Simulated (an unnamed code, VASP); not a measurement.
**Li2Se in two plane-wave programs**

One calculation is typed for both programs; each brings its own data sets. How far apart do they land? The cell is taken from a series of runs on this material, whose earlier steps may have relaxed, scaled, displaced or heated it; both programs get it as it stands.

Main program and level: unnamed code; plane waves, with VASP 6.6.1 beside it; LDA.

### 1. Set-up

It takes space group Fm-3m (No. 225, cubic). Conventional cell: a = 5.838 Å, b = 5.838 Å, c = 5.838 Å, α = 90.00°, β = 90.00°, γ = 90.00°. Li has 4 Se at 2.53 Å nearest. Se has 8 Li at 2.53 Å nearest. Farther neighbours and most contacts between anions are not listed.

### 2. The unnamed code: zone-centre phonons, LDA

Unnamed-code runs on norm-conserving files, of PseudoDojo where its log says so.

Second derivatives magnify differences that forces hide, and they need a tight electronic threshold.

File input.yaml:

```yaml
crystal:
  lattice:
    - [-2.918808682, 0.0, 2.918808682]
    - [0.0, 2.918808682, 2.918808682]
    - [-2.918808682, 2.918808682, 0.0]
  atoms:
    - { symbol: Li, position: [0.75, 0.75, 0.75] }
    - { symbol: Li, position: [0.25, 0.25, 0.25] }
    - { symbol: Se, position: [0.0, 0.0, 0.0] }
kpoints:
  mp_grid: { grid: [8, 8, 8] }
hamiltonian:
  xc: lda
  pseudopotentials: { kind: nc, accuracy: standard }
scf:
  occupations: { method: fixed }
output:
  eigenvalues: true
basis:
  ecutwfc: 1061.244
phonons:
  method: dfpt
  dielectric: true
  rigid_motions: translations
  raman: true
```

On the command line:

```sh
$ dft run input.yaml --threads 4 --pin off --max-ram 8192MiB --backend cpu --events-out ev --progress --plain --runs-dir out
```

The log of the run:

```text
Warning: basis.ecutwfc = 1061.244 eV is below the records' recommended 1170.089609 eV, and the density's cutoff is lower with it unless basis.ecutrho_ratio is high enough to keep the records' density cutoff: compare with a run at a higher cutoff
Engine: dft, aarch64-unknown-linux-gnu
Pseudopotentials: kind: nc
Pseudopotential: Li, nc, valence charge 3, recommended cutoff 1006.821291 eV (normal), Li.nc.paw (PseudoDojo's, or run here from an input of PseudoDojo's; its table is named by hamiltonian.pseudopotentials.accuracy)
Pseudopotential: Se, nc, valence charge 16, recommended cutoff 1170.089609 eV (normal), Se.nc.paw (PseudoDojo's, or run here from an input of PseudoDojo's; its table is named by hamiltonian.pseudopotentials.accuracy)
Functional definition: SPW92
  exchange = slater_x
  correlation = pw_c
Crystal: 3 atoms, lattice volume = 49.733 Å³
Basis set: ecut = 1061.244 eV, 3839 PW (Γ), exchange–correlation on 90×90×90 points (8 copies of the dense FFT grid, shifted against one another)
Bands: 15, of which v1, the nominal top of the filled ones, is band 11 counted from 1 (10 counted from 0)
Symmetry: 48 space group operations
k-points: 95 of 512 (irreducible under 4 space group operations, time reversal used)
Non-local potential: Li, projectors of the file, l = 0: 2, l = 1: 2
Non-local potential: Se, projectors of the file, l = 0: 2, l = 1: 2, l = 2: 2
Initial density: superposition of atomic densities (chi_scale 0.1, normalization cell, long waves kept (reshape's long-wave potential 0.00 eV rms))
Initial wavefunctions: pseudopotential atomic-orbital guess
Functional: x = slater, c = lda
SCF iter   1: F=—  HF=-3688.919877 eV  |F-HF|=—  |Δ(HF+E_count)|=         —  Δρ=3.61e-2  dr2=4.50e-1  ethr=3.10e-3  ⟨swp⟩=4.5  Hψ=6543  notcnv=0  defer=154
preconditioner: auto → none  [insulator: Δε(μ)=2.596 eV  Ē_g=10.489 eV  n_scr=14 (ndim 8)  ℏωp=14.9 eV  f_vac=0.000  ε∞_Penn≈3.0]
SCF iter   2: F=—  HF=-3688.734068 eV  |F-HF|=—  |Δ(HF+E_count)|=   1.86e-1  Δρ=1.40e-2  dr2=7.65e-2  ethr=2.04e-3  ⟨swp⟩=2.9  Hψ=2826  notcnv=0  defer=178
SCF iter   3: F=—  HF=-3688.710101 eV  |F-HF|=—  |Δ(HF+E_count)|=   2.40e-2  Δρ=3.37e-3  dr2=4.56e-3  ethr=3.48e-4  ⟨swp⟩=2.7  Hψ=2175  notcnv=0  defer=176
SCF iter   4: F=—  HF=-3688.708801 eV  |F-HF|=—  |Δ(HF+E_count)|=   1.30e-3  Δρ=1.01e-3  dr2=1.03e-4  ethr=2.07e-5  ⟨swp⟩=3.9  Hψ=2744  notcnv=0  defer=180
SCF iter   5: F=—  HF=-3688.708807 eV  |F-HF|=—  |Δ(HF+E_count)|=   6.22e-6  Δρ=1.67e-4  dr2=5.89e-6  ethr=4.70e-7  ⟨swp⟩=2.1  Hψ=2462  notcnv=0  defer=180
SCF iter   6: F=—  HF=-3688.708793 eV  |F-HF|=—  |Δ(HF+E_count)|=   1.39e-5  Δρ=5.35e-5  dr2=5.54e-7  ethr=2.68e-8  ⟨swp⟩=2.3  Hψ=2353  notcnv=0  defer=155
SCF iter   7: F=—  HF=-3688.708878 eV  |F-HF|=—  |Δ(HF+E_count)|=   8.44e-5  Δρ=1.67e-6  dr2=4.80e-10  ethr=2.52e-9  ⟨swp⟩=2.0  Hψ=2451  notcnv=0  defer=88
SCF iter   8: F=-3688.708878 eV  HF=-3688.708878 eV  |F-HF|=2.73e-12  |Δ(HF+E_count)|=  2.93e-10  Δρ=2.02e-7  dr2=6.66e-12  ethr=1.00e-12  ⟨swp⟩=9.1  Hψ=8868  notcnv=0
SCF 1 converged in 8 iterations: F = -3688.708878 eV  dr2 = 6.66e-12
DFPT response loops at Γ: preconditioner auto → none (the input reference at scf.mixing.eps_inf says where Resta's filter doesn't serve); β = 0.50; Broyden in place of MSR1
── the response to a field inside a basis, on 8×8×8 k-points: an SCF that follows is theirs, and a resumed run solves both again ──
Bands: 12, of which v1, the nominal top of the filled ones, is band 11 counted from 1 (10 counted from 0)
k-points: 60
Initial density: handed on by an earlier stage of this run
Initial wavefunctions: pseudopotential atomic-orbital guess (no wavefunctions were taken with the density)
Eigensolver: Dense (60 Hₖ)
SCF iter   1: F=—  HF=-3688.704826 eV  |F-HF|=—  |Δ(HF+E_count)|=         —  Δρ=2.93e-4  dr2=5.96e-6  ethr=1.00e-1
preconditioner: auto → none  [insulator: Δε(μ)=2.913 eV  Ē_g=8.694 eV  n_scr=14 (ndim 8)  ℏωp=14.9 eV  f_vac=0.034  ε∞_Penn≈3.9]
SCF iter   2: F=—  HF=-3688.704823 eV  |F-HF|=—  |Δ(HF+E_count)|=   2.45e-6  Δρ=1.24e-4  dr2=7.89e-7  ethr=2.71e-8
SCF iter   3: F=—  HF=-3688.704823 eV  |F-HF|=—  |Δ(HF+E_count)|=   1.93e-7  Δρ=2.21e-5  dr2=4.04e-8  ethr=3.58e-9
SCF iter   4: F=—  HF=-3688.704823 eV  |F-HF|=—  |Δ(HF+E_count)|=   4.74e-9  Δρ=8.36e-6  dr2=2.45e-9  ethr=1.84e-10
SCF iter   5: F=-3688.704823 eV  HF=-3688.704823 eV  |F-HF|=7.73e-12  |Δ(HF+E_count)|=  8.99e-10  Δρ=5.56e-7  dr2=1.27e-11  ethr=1.12e-11
SCF 1 converged in 5 iterations: F = -3688.704823 eV  dr2 = 1.27e-11
DFPT response loops at Γ: mixed as the last ones told, above
DFPT response loops at Γ: mixed as the last ones told, above
SCF converged after 8 iterations
Free energy (F): -3688.708878 eV
Harris-Foulkes:  -3688.708878 eV  (|F-HF|=2.73e-12)
Internal energy: -3688.708878 eV  (E = F + TS)
E sigma→0 (E₀):  -3688.708878 eV
Fermi energy:    4.101220 eV
--- Per-component energies (eV) ---
  E_band       = -574.811521
  E_kinetic    = 2411.468984
  E_local      = -3160.538320  (includes V_loc(G=0)·N_el)
  E_nonlocal   = -1627.865562
  E_hartree    = 1189.811848
  E_xc         = -738.094412
  E_vxc        = -577.500227  (∫ρ·V_xc dr)
  E_ewald      = -1763.491416
  E_smearing   = -0.000000  (= −TS)
  E_closure    = 0.000000  (closes the sum)
  Σ components = -3688.708878   (vs F -3688.708878, Δ=0.00e0)
--- Band table (eV; the first three rows and the last of 95) ---
  k-point 0: bands = [... 7 lower, -7.5848, 4.1012, 4.1012, 4.1012, 7.6578, 9.6209, 9.6209, 9.6209]
  k-point 1: bands = [... 7 lower, -7.5300, 3.3695, 3.9928, 3.9928, 8.1550, 9.8725, 9.8725, 10.0770]
  k-point 2: bands = [... 7 lower, -7.3896, 2.1433, 3.7637, 3.7637, 8.7863, 10.2066, 10.2066, 11.1392]
  k-point 94: bands = [... 7 lower, -7.0439, 1.6217, 2.4542, 2.4542, 6.8413, 10.4453, 14.7817, 14.7817]
--- Phonons (Γ-DFPT): 2 representative perturbations + reference, on 95 of 512 k-points (Σ response iterations 8) ---
  k mesh reduced under 4 symmetry operations, with k and −k counted as one. Each operation leaves every solved perturbation unchanged. A smaller set is not considered because the run solves the response to a homogeneous field
  ASR residual: 2.453e-4 → 0.000e0 eV/Å²; symmetrization residual: 3.888e-6 eV/Å²
  ASR residual per site (eV/Å²): 1.15e-5 1.15e-5 2.45e-4
  Γ frequencies (cm⁻¹): 0.00 0.00 0.00 305.51 305.51 305.51 367.44 367.44 367.44
  ε∞ (high-frequency dielectric tensor):
        4.446799     0.000000    -0.000000
        0.000000     4.446799     0.000000
       -0.000000     0.000000     4.446799
  ε⁰ (static dielectric tensor: ions relaxed, cell fixed):
        7.477268    -0.000000     0.000000
       -0.000000     7.477268    -0.000000
        0.000000    -0.000000     7.477268
  ε⁰ − ε∞ (ionic part):
        3.030469    -0.000000     0.000000
       -0.000000     3.030469    -0.000000
        0.000000    -0.000000     3.030469
  softest optical mode at Γ: 305.51 cm⁻¹; the repairs (sum rule, projections) moved no ω² at Γ by more than (1.49 cm⁻¹)²
  Born effective charges Z* (e; rows j = field, columns β = displacement):
    site 0:
         0.91854   -0.00000    0.00000
         0.00000    0.91854    0.00000
        -0.00000   -0.00000    0.91854
    site 1:
         0.91854   -0.00000    0.00000
         0.00000    0.91854    0.00000
        -0.00000   -0.00000    0.91854
    site 2:
        -1.83708    0.00000   -0.00000
        -0.00000   -1.83708   -0.00000
         0.00000    0.00000   -1.83708
  Z* charge neutrality: 5.781e-4 e pre-enforcement
  solved inside a basis spanned on kpoints, on 8×8×8 k-points transformed towards the longest dipole: ε∞ is read to err by 1.1e-2, Z* by 1.8e-2 e (field_mesh: kpoints solves on kpoints); Z* is corrected for what the basis lacks
  Raman tensors (in the event stream and the table raman_tensors.tsv): an entry may err by 1.1e-3 Å², one of the second-order susceptibility by 2.7e-19 pm/V (basis, points and sum rule); their sum over the sites missed zero by 1.035e-16 Å² ahead of its enforcement
  optical modes at Γ without the LO–TO term, one row a degenerate level:
      ω (cm⁻¹)  modes    IR ((D/Å)²/amu)  static Raman (Å⁴/amu)  depolarisation
        305.51      3            19.7866                 0.0000               —
        367.44      3             0.0000                26.4405           0.750
  optical modes at Γ + LO–TO along q̂ = [1.0000, 0.0000, 0.0000]:
      ω (cm⁻¹)  modes    IR ((D/Å)²/amu)  static Raman (Å⁴/amu)  depolarisation
        305.51      2            13.1910                 0.0000               —
        367.44      3             0.0000                26.4405           0.750
        396.16      1             6.5955                 0.0000               —
  optical modes at Γ + LO–TO along q̂ = [0.0000, 1.0000, 0.0000]:
      ω (cm⁻¹)  modes    IR ((D/Å)²/amu)  static Raman (Å⁴/amu)  depolarisation
        305.51      2            13.1910                 0.0000               —
        367.44      3             0.0000                26.4405           0.750
        396.16      1             6.5955                 0.0000               —
  optical modes at Γ + LO–TO along q̂ = [0.0000, 0.0000, 1.0000]:
      ω (cm⁻¹)  modes    IR ((D/Å)²/amu)  static Raman (Å⁴/amu)  depolarisation
        305.51      2            13.1910                 0.0000               —
        367.44      3             0.0000                26.4405           0.750
        396.16      1             6.5955                 0.0000               —
```

Run time: 2 min. Hardware: 4 threads of Arm Neoverse V2, shared host; peak memory 1.2 GiB.

The column dr2 measures how far the density is from self-consistency, as an energy; F and HF (Harris–Foulkes) agree once it is small.

(Continued in part 2 of 3.)

[Lines on the potential files, build, host, timing and source positions are cut from VASP's logs without a mark.]

[Logs are printed without paths, hosts, clocks, repeated set-up lines and the standing remarks that a program may print on its own settings, such as how far it seeks lower states.]

[Hosts, paths, dates, database ids (printed as entryN), source tags and the programs' standing remarks are cut or masked in the printed files.]

[VASP runs that did not converge can be left out without a line of their own.]
